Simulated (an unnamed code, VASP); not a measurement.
# CaS (Oldhamite) in two plane-wave programs, part 2 of 2

One calculation is typed for both programs; each brings its own data sets and cutoff. How far apart do they land? The cell is the relaxed one of a volume series.

VASP 6.6.1 and the unnamed code.

So far. Step 2 (unnamed code: single point, PBEsol): The run ends at a pressure of -0.21 GPa.

## Step 6: unnamed code: single point, PBEsol, volume scaled by 1.02

Level of this step: the unnamed code beside VASP: Kohn-Sham DFT, plane waves, PBEsol (unnamed code).

The same cell, functional, mesh and smearing now go to the unnamed code, which takes its cutoff from its data sets.

The cell is a member of a volume series, scaled by 1.02 from a relaxed one, so a pressure remains.

The input, input.yaml:

```yaml
crystal:
  lattice:
    - [0.0, 2.83837739, 2.83837739]
    - [2.83837739, 0.0, 2.83837739]
    - [2.83837739, 2.83837739, 0.0]
  atoms:
    - { symbol: Ca, position: [0.0, 0.0, 0.0] }
    - { symbol: S, position: [0.5, 0.5, 0.5] }
hamiltonian:
  xc: pbesol
  pseudopotentials: { kind: paw }
kpoints:
  mp_grid: { grid: [10, 10, 10] }
scf:
  occupations: { method: gaussian, width: 0.05 }
  n_extra_bands: 4
output:
  forces: true
  stress: true
  eigenvalues: true
```

Run with:

```bash
$ dft run input.yaml --threads 2 --pin off --max-ram 4608MiB --backend cpu --events-out ev --progress --plain --runs-dir out
```

Numbers of over 12 decimals in the logs are rounded to 6 here.

The log of the run:

```text
[...]
Crystal: 2 atoms, lattice volume = 45.734 Å³
Basis set: ecut = 420 eV, 893 PW (Γ), exchange–correlation on 54×54×54 points (8 copies of the dense FFT grid, shifted against one another)
Bands: 12, of which v1, the nominal top of the filled ones, is band 8 counted from 1 (7 counted from 0)
Symmetry: 48 space group operations
[...]
k-points: 47 of 1000
[...]
--- Band table (eV; the first three rows and the last of 47) ---
  k-point 0: bands = [... 4 lower, -5.3697, 5.9861, 5.9861, 5.9861, 10.0195, 10.0708, 10.0708, 10.0708]
  k-point 1: bands = [... 4 lower, -5.2968, 5.5161, 5.8299, 5.8299, 10.0510, 10.2252, 10.2252, 10.5677]
  k-point 2: bands = [... 4 lower, -5.0995, 4.5771, 5.4810, 5.4810, 10.0886, 10.6278, 10.6278, 11.6696]
  k-point 46: bands = [... 4 lower, -4.6118, 3.9636, 4.3691, 4.4560, 10.0216, 11.4475, 11.9067, 12.4711]
[key lines of the parts left out:]
SCF converged after 6 iterations
Free energy (F): -2683.049359 eV
Fermi energy:    7.094256 eV
P = ⅓ Tr σ = -1.3611 GPa (-13.611 kbar)
```

The job ended after 1.5 s (2 threads of Arm Neoverse N1, shared host; peak memory 0.29 GiB; 2.6 s of CPU time).

The run ends at a pressure of -1.36 GPa.

## Step 7: Side by side

The two programs side by side:

```
              quantity  unnamed  VASP  difference
        pressure (GPa)   -1.36  -1.16       -0.20
gap on the k mesh (eV)   2.216  2.210      +0.006
```

A gap on the mesh is an upper bound, since the band edges may lie between its points.

## Step 8: VASP: single point, PBEsol, volume scaled by 1.04

With cell and atoms fixed, the geometry can't cause a difference; cores, projectors, grids and the points listed under the comparison can. The cell compared in this pair holds 46.63 Å³, against 45.73 Å³ for the pair before.

The input asks for a relaxation, which ended at its first step since no free force or stress exceeded the threshold; so it serves as a single point.

The input, INCAR:

```
SYSTEM = CaS
PREC = Accurate
ENCUT = 400
EDIFF = 1E-08
NELM = 100
ISMEAR = 0
SIGMA = 0.05
LREAL = .FALSE.
ALGO = Normal
GGA = PS
NBANDS = 14
LORBIT = 11
LWAVE = .FALSE.
LCHARG = .FALSE.
KPAR = 12
IBRION = 2
NSW = 30
ISIF = 4
EDIFFG = -0.002
```

The input, POSCAR:

```
CaS
1.0
    0.0000000000      2.8568089258      2.8568089258
    2.8568089258      0.0000000000      2.8568089258
    2.8568089258      2.8568089258      0.0000000000
Ca S
1 1
Direct
    0.0000000000      0.0000000000      0.0000000000
    0.5000000000      0.5000000000      0.5000000000
```

The input, KPOINTS:

```
Automatic mesh
0
Gamma
10 10 10
0 0 0
```

PAW data sets: Ca_sv and S (PBE family, release 64).

Run with:

```bash
$ mpirun -np 12 vasp_std
```

The log of the run:

```text
[... set-up lines as in an earlier step ...]
 entering main loop
       N       E                     dE             d eps       ncg     rms          rms(c)
DAV:   1     0.944824942573E+02    0.94482E+02   -0.66757E+03  1316   0.878E+02
DAV:   2    -0.684288928521E+01   -0.10133E+03   -0.96126E+02  1586   0.235E+02
DAV:   3    -0.109302283290E+02   -0.40873E+01   -0.40553E+01  1794   0.463E+01
DAV:   4    -0.111344255875E+02   -0.20420E+00   -0.20407E+00  1898   0.930E+00
[...]
DAV:  14    -0.109029783516E+02    0.24671E-07   -0.36300E-09  1044   0.555E-04    0.581E-04
DAV:  15    -0.109029783683E+02   -0.16707E-07   -0.31648E-09   784   0.471E-04    0.504E-05
DAV:  16    -0.109029783695E+02   -0.11842E-08   -0.59697E-10   730   0.192E-04
   1 F= -.10902978E+02 E0= -.10902978E+02  d E =-.109030E+02
[...]
reached required accuracy - stopping structural energy minimisation
```

From OUTCAR (step 8):

```text
  Total       -0.6456755     -0.6456755     -0.6456755      0.0000000     -0.0000000     -0.0000000
  in kB      -22.1845842    -22.1845842    -22.1845842      0.0000000     -0.0000000     -0.0000000
  external PRESSURE =     -22.1845842 kB  Pullay stress =       0.0000000 kB

 POSITION                                       TOTAL-FORCE (eV/Angst)
 -----------------------------------------------------------------------------------
      0.00000      0.00000      0.00000         0.000000      0.000000      0.000000
      2.85681      2.85681      2.85681         0.000000      0.000000     -0.000000
 -----------------------------------------------------------------------------------
    total drift:                                0.000000      0.000000      0.000000

  FREE ENERGIE OF THE ION-ELECTRON SYSTEM (eV)
  ---------------------------------------------------
  free  energy   TOTEN  =       -10.9029783695 eV

  energy  without entropy=      -10.9029783695  energy(sigma->0) =      -10.90297837

[... 2 parts as in an earlier step ...]

[... 2 further parts left out ...]
[key lines of the parts left out:]
E-fermi :   2.8406
```

## Step 9: unnamed code: single point, PBEsol, volume scaled by 1.04

The same cell, functional, mesh and smearing now go to the unnamed code, which takes its cutoff from its data sets.

The cell is a member of a volume series, scaled by 1.04 from a relaxed one, so a pressure remains.

input.yaml, the sections that differ from step 6:

```yaml
crystal:
  lattice:
    - [0.0, 2.85680893, 2.85680893]
    - [2.85680893, 0.0, 2.85680893]
    - [2.85680893, 2.85680893, 0.0]
  atoms:
    - { symbol: Ca, position: [0.0, 0.0, 0.0] }
    - { symbol: S, position: [0.5, 0.5, 0.5] }
# hamiltonian, kpoints, scf, output: as in step 6
```

Run with:

```bash
$ dft run input.yaml --threads 2 --pin off --max-ram 4608MiB --backend cpu --events-out ev --progress --plain --runs-dir out
```

The log of the run:

```text
[...]
Crystal: 2 atoms, lattice volume = 46.631 Å³
Basis set: ecut = 420 eV, 941 PW (Γ), exchange–correlation on 60×60×60 points (8 copies of the dense FFT grid, shifted against one another)
Bands: 12, of which v1, the nominal top of the filled ones, is band 8 counted from 1 (7 counted from 0)
Symmetry: 48 space group operations
[...]
k-points: 47 of 1000
[...]
P = ⅓ Tr σ = -2.4025 GPa (-24.025 kbar)
--- Band table (eV; the first three rows and the last of 47) ---
  k-point 0: bands = [... 4 lower, -5.5063, 5.7852, 5.7852, 5.7852, 9.6986, 9.8748, 9.8748, 9.8748]
  k-point 1: bands = [... 4 lower, -5.4370, 5.3231, 5.6353, 5.6353, 9.8288, 10.0252, 10.0252, 10.2664]
  k-point 2: bands = [... 4 lower, -5.2491, 4.4024, 5.2990, 5.2990, 9.8714, 10.4175, 10.4175, 11.3490]
  k-point 46: bands = [... 4 lower, -4.7778, 3.8011, 4.2017, 4.2926, 9.8190, 11.2089, 11.6470, 12.1874]
[key lines of the parts left out:]
SCF converged after 6 iterations
Free energy (F): -2683.038777 eV
Fermi energy:    6.916130 eV
```

Wall time 1.5 s (2 threads); peak memory 0.3 GiB; 2.7 s of CPU time.

The run ends at a pressure of -2.40 GPa.

## Step 10: Comparison

Both answers:

```
              quantity  unnamed  VASP  difference
        pressure (GPa)   -2.40  -2.22       -0.18
gap on the k mesh (eV)   2.262  2.256      +0.006
```

A gap on the mesh is an upper bound, since the band edges may lie between its points.

## Step 11: Summary of results

- difference in gap on the k mesh (single point, PBEsol): 0.0065 eV
- difference in gap on the k mesh (single point, PBEsol, volume scaled by 1.02): 0.0061 eV
- difference in gap on the k mesh (single point, PBEsol, volume scaled by 1.04): 0.0057 eV

What this shows: The difference in gap on the k mesh is 0.0065 eV (single point, PBEsol), within the 0.08 eV picked in this series as the mark of a large difference. How closely two codes agree says nothing of how well the functional describes the real material.

[Lines on the potential files, build, host, timing and source positions are cut from VASP's logs without a mark.]

[Logs are printed without paths, hosts, clocks, repeated set-up lines and the standing remarks that a program may print on its own settings, such as how far it seeks lower states.]

[Hosts, paths, dates, database ids (printed as entryN), source tags and the programs' standing remarks are cut or masked in the printed files.]
